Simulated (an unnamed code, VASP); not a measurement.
# AgBr (Bromargyrite): VASP beside the unnamed code, part 2 of 2

Wanted: the spread between two codes on one cell, functional and k mesh.

VASP 6.6.1 and the unnamed code.

So far: Set-up; the unnamed code: band structure, HSE06.

### 3. VASP: band structure, HSE06

Level of this step: HSE06; plane waves and PAW (Ag, Br) (VASP).

The same cell, functional, mesh and smearing now go to VASP, with its own data sets and cutoff.

Lines of VASP's logs that name or quote its potential files are left out.

The input, INCAR:

```
SYSTEM = AgBr
PREC = Accurate
ENCUT = 350
EDIFF = 1E-06
NELM = 100
ISMEAR = 0
SIGMA = 0.03
LREAL = .FALSE.
ALGO = Normal
LHFCALC = .TRUE.
AEXX = 0.25
GGA = PE
HFSCREEN = 0.2
LASPH = .TRUE.
NBANDS = 15
PRECFOCK = Fast
LORBIT = 11
LWAVE = .FALSE.
LCHARG = .FALSE.
KPAR = 4
```

The input, POSCAR:

```
AgBr
1.0
    0.0000000000      2.8872500000      2.8872500000
    2.8872500000      0.0000000000      2.8872500000
    2.8872500000      2.8872500000      0.0000000000
Ag Br
1 1
Direct
    0.0000000000      0.0000000000      0.0000000000
    0.5000000000      0.5000000000      0.5000000000
```

The input, KPOINTS:

```
Automatic mesh
0
Gamma
4 4 4
0 0 0
```

The input, KPOINTS_OPT:

```
Line mode
10
Line-mode
Reciprocal
  0.00000000   0.00000000   0.00000000 GAMMA
  0.50000000   0.00000000   0.50000000 X

  0.50000000   0.00000000   0.50000000 X
  0.50000000   0.25000000   0.75000000 W

  0.50000000   0.25000000   0.75000000 W
  0.37500000   0.37500000   0.75000000 K

  0.37500000   0.37500000   0.75000000 K
  0.00000000   0.00000000   0.00000000 GAMMA

  0.00000000   0.00000000   0.00000000 GAMMA
  0.50000000   0.50000000   0.50000000 L

  0.50000000   0.50000000   0.50000000 L
  0.62500000   0.25000000   0.62500000 U

  0.62500000   0.25000000   0.62500000 U
  0.50000000   0.25000000   0.75000000 W

  0.50000000   0.25000000   0.75000000 W
  0.50000000   0.50000000   0.50000000 L

  0.50000000   0.50000000   0.50000000 L
  0.37500000   0.37500000   0.75000000 K

  0.62500000   0.25000000   0.62500000 U
  0.50000000   0.00000000   0.50000000 X
```

PAW data sets: Ag and Br (PBE family, release 64).

The run is started by

```sh
$ mpirun -np 4 vasp_std
```

Numbers of over 12 decimals in the logs are rounded to 6 here.

Output:

```text
[banner, memory and clock lines left out]
running    4 mpi-ranks, on    1 nodes
 distrk:  each k-point on    1 cores,    4 groups
 distr:  one band on    1 cores,    1 groups

 POSCAR found type information on POSCAR AgBr
 POSCAR found :  2 types and       2 ions
 LDA part: xc-table for (Slater+PW92), standard interpolation
 found WAVECAR, reading the header
 POSCAR, INCAR and KPOINTS ok, starting setup
 FFT: planning ... GRIDC
 FFT: planning ... GRID_SOFT
 FFT: planning ... GRID
 reading WAVECAR
 the WAVECAR file was read successfully
 initial charge from wavefunction
 entering main loop
       N       E                     dE             d eps       ncg     rms          rms(c)
DAV:   1    -0.613197060721E+01   -0.61320E+01   -0.12161E+00   240   0.122E+01    0.281E+00
DAV:   2    -0.610153021347E+01    0.30440E-01   -0.14442E-01   240   0.503E+00    0.144E+00
DAV:   3    -0.609568181941E+01    0.58484E-02   -0.31236E-02   268   0.202E+00    0.853E-01
DAV:   4    -0.609547369999E+01    0.20812E-03   -0.21220E-03   240   0.382E-01    0.510E-01
DAV:   5    -0.609536491565E+01    0.10878E-03   -0.22490E-04   254   0.141E-01    0.300E-01
DAV:   6    -0.609534645553E+01    0.18460E-04   -0.62690E-05   268   0.614E-02    0.183E-01
DAV:   7    -0.609533940460E+01    0.70509E-05   -0.54886E-06   268   0.202E-02    0.110E-01
DAV:   8    -0.609533760154E+01    0.18031E-05   -0.24639E-06   261   0.141E-02    0.646E-02
DAV:   9    -0.609533737523E+01    0.22631E-06   -0.10520E-06   197   0.916E-03
   1 F= -.60953374E+01 E0= -.60953374E+01  d E =-.684297E-17
 Start KPOINTS_OPT (optional k-point list driver)
k-point batch [1-8\100]
       N       E                     dE             ncg
DAV:   1     0.612066763017E+03   -0.11032E+04      248
DAV:   2    -0.218228867171E+03   -0.83030E+03      261
DAV:   3    -0.262010671442E+03   -0.43782E+02      296
DAV:   4    -0.262522322631E+03   -0.51165E+00      338
DAV:   5    -0.262524640803E+03   -0.23182E-02      310
DAV:   6    -0.262524658403E+03   -0.17600E-04      303
DAV:   7    -0.262524658600E+03   -0.19725E-06      211
[...]
k-point batch [97-100\100]
       N       E                     dE             ncg
DAV:   1     0.239498348749E+04   -0.21379E+04      144
DAV:   2     0.203103811822E+04   -0.36395E+03      162
DAV:   3     0.201693971262E+04   -0.14098E+02      120
DAV:   4     0.201679438444E+04   -0.14533E+00      176
DAV:   5     0.201679371390E+04   -0.67053E-03      148
DAV:   6     0.201679370886E+04   -0.50476E-05      148
DAV:   7     0.201679370880E+04   -0.57307E-07      102
```

Parts of OUTCAR (step 3):

```text
ion  position               nearest neighbor table
   1  0.000  0.000  0.000-   2 2.89   2 2.89   2 2.89   2 2.89   2 2.89   2 2.89
   2  0.500  0.500  0.500-   1 2.89   1 2.89   1 2.89   1 2.89   1 2.89   1 2.89

  LATTYP: Found a face centered cubic cell.
 ALAT       =     5.7745000000

 Subroutine GETGRP returns: Found 48 space group operations
 (whereof 48 operations were pure point group operations)

The static configuration has the point symmetry O_h .

 Found      8 irreducible k-points:

   k-points           NKPTS =      8   k-points in BZ     NKDIM =     64   number of bands    NBANDS=     15

   dimension x,y,z NGX =    28 NGY =   28 NGZ =   28
   dimension x,y,z NGXF=    56 NGYF=   56 NGZF=   56

   ENCUT  =  350.0 eV  25.72 Ry    5.07 a.u.   6.23  6.23  6.23*2*pi/ulx,y,z

   NELECT =      18.0000    total number of electrons

 k-points in reciprocal lattice and weights: Automatic mesh
   0.00000000  0.00000000  0.00000000       0.016
   0.25000000  0.00000000  0.00000000       0.125
   0.50000000  0.00000000  0.00000000       0.062
   0.25000000  0.25000000  0.00000000       0.094
   0.50000000  0.25000000  0.00000000       0.375
  -0.25000000  0.25000000  0.00000000       0.188
   0.50000000  0.50000000  0.00000000       0.047
  -0.25000000  0.50000000  0.25000000       0.094

  exchange ACFDT corr.  =         0.00000000  see jH, gK, PRB 81, 115126

 average (electrostatic) potential at core
       1 -67.5578       2 -58.4138

 E-fermi :   2.6553

 k-point     1 :       0.0000    0.0000    0.0000
  band No.  band energies     occupation
    ...
      5      -0.7679      2.00000
      6      -0.7679      2.00000
      7       0.7076      2.00000
      8       0.7076      2.00000
      9       0.7076      2.00000
     10       4.5116      0.00000
     11      13.8107      0.00000
     12      13.8107      0.00000
     13      13.8107      0.00000
     14      14.9824      0.00000
    ...

 k-point     2 :       0.2500    0.0000    0.0000
  band No.  band energies     occupation
    ...
      5      -0.6284      2.00000
      6      -0.6283      2.00000
      7      -0.0586      2.00000
      8       1.7324      2.00000
      9       1.7325      2.00000
     10       6.6962      0.00000
     11      11.1095      0.00000
     12      12.2124      0.00000
     13      12.2124      0.00000
     14      15.1852      0.00000
    ...

 k-point     3 :       0.5000    0.0000    0.0000
  band No.  band energies     occupation
    ...
      5      -0.4803      2.00000
      6      -0.4802      2.00000
      7       0.0019      2.00000
      8       2.4820      2.00000
      9       2.4820      2.00000
     10       7.5139      0.00000
     11      10.7196      0.00000
     12      10.7196      0.00000
     13      10.7873      0.00000
     14      16.1731      0.00000
    ...

  energy-cutoff  :      350.00
  volume of cell :       48.14
      direct lattice vectors                 reciprocal lattice vectors
     0.000000000  2.887250000  2.887250000    -0.173175167  0.173175167  0.173175167
     2.887250000  0.000000000  2.887250000     0.173175167 -0.173175167  0.173175167
     2.887250000  2.887250000  0.000000000     0.173175167  0.173175167 -0.173175167

 POSITION                                       TOTAL-FORCE (eV/Angst)
 -----------------------------------------------------------------------------------
      0.00000      0.00000      0.00000        -0.000000     -0.000000     -0.000000
      2.88725      2.88725      2.88725         0.000000      0.000000      0.000000
 -----------------------------------------------------------------------------------
    total drift:                                0.000000      0.000000      0.000000

  FREE ENERGIE OF THE ION-ELECTRON SYSTEM (eV)
  ---------------------------------------------------
  free  energy   TOTEN  =        -6.0953373752 eV

  energy  without entropy=       -6.0953373752  energy(sigma->0) =       -6.09533738

 total charge
# of ion       s       p       d       tot
------------------------------------------
    1        0.196   0.137   9.420   9.752
    2        1.605   3.258   0.020   4.884
--------------------------------------------------
tot          1.801   3.395   9.440  14.636

[... 3 further parts left out ...]
```

### 4. Side by side

Known differences besides the PAW data sets themselves: exact exchange at q = 0 is treated differently, which shows on coarse meshes; VASP keeps PBE cores, the unnamed code makes them for the functional; the data sets hold 26 valence electrons in the unnamed code (default PAW (the set named soft_2) files) and 18 in VASP; the cutoff is 420 eV in the unnamed code and 350 eV in VASP; VASP takes a coarser grid for exact exchange (PRECFOCK = Fast). Total energies have different zeros and are not compared.

Both answers:

```tsv
quantity	unnamed code	VASP	difference
gap over the path points (eV)	2.057	2.030	+0.028
```

Levels at points of the path, from each program's valence-band top (eV; 4 filled, then empty):

```tsv
k (reciprocal lattice)	unnamed code	VASP
0.000 0.000 0.000	-3.28 -1.76 -1.76 -1.76 2.06 11.34 11.34	-3.25 -1.77 -1.77 -1.77 2.03 11.33 11.33
0.500 0.000 0.500	-2.89 -2.80 -2.71 -2.71 3.09 8.30 10.58	-2.86 -2.77 -2.72 -2.72 3.08 8.30 10.58
0.500 0.222 0.722	-2.89 -2.62 -2.57 -1.59 5.13 8.82 8.88	-2.86 -2.61 -2.56 -1.58 5.12 8.81 8.87
0.403 0.347 0.750	-2.93 -2.60 -2.30 -1.31 4.54 8.22 9.65	-2.90 -2.59 -2.29 -1.31 4.52 8.21 9.64
0.125 0.125 0.250	-3.16 -2.21 -1.76 -0.73 3.85 9.40 9.51	-3.13 -2.21 -1.77 -0.73 3.83 9.40 9.50
0.278 0.278 0.278	-3.11 -2.56 -0.61 -0.61 4.49 8.44 9.45	-3.08 -2.55 -0.61 -0.61 4.47 8.44 9.44
0.500 0.500 0.500	-2.99 -2.50 0.00 0.00 5.04 8.25 8.25	-2.96 -2.48 0.00 0.00 5.03 8.24 8.24
0.556 0.389 0.556	-2.98 -2.53 -0.91 -0.35 5.86 6.67 8.96	-2.95 -2.51 -0.91 -0.35 5.85 6.66 8.95
0.583 0.250 0.667	-2.93 -2.61 -2.33 -1.36 4.64 8.25 9.60	-2.90 -2.59 -2.32 -1.36 4.63 8.24 9.59
0.500 0.306 0.694	-2.94 -2.58 -2.21 -1.30 5.40 7.86 9.15	-2.91 -2.56 -2.20 -1.29 5.38 7.84 9.15
```

Among the levels compared (up to four filled and three empty ones at each point), filled levels agree within 27 meV and empty ones within 28 meV.

### 5. Outcome

- difference in gap over the path points (band structure, HSE06): 0.028 eV

In words: The difference in gap over the path points is 0.028 eV (band structure, HSE06), within the 0.08 eV picked in this series as the mark of a large difference. Differences of this kind measure data sets and numerical settings, not the functional's error against experiment.

[Lines on the potential files, build, host, timing and source positions are cut from VASP's logs without a mark.]

[Logs are printed without paths, hosts, clocks, repeated set-up lines and the standing remarks that a program may print on its own settings, such as how far it seeks lower states.]

[Hosts, paths, dates, database ids (printed as entryN), source tags and the programs' standing remarks are cut or masked in the printed files.]
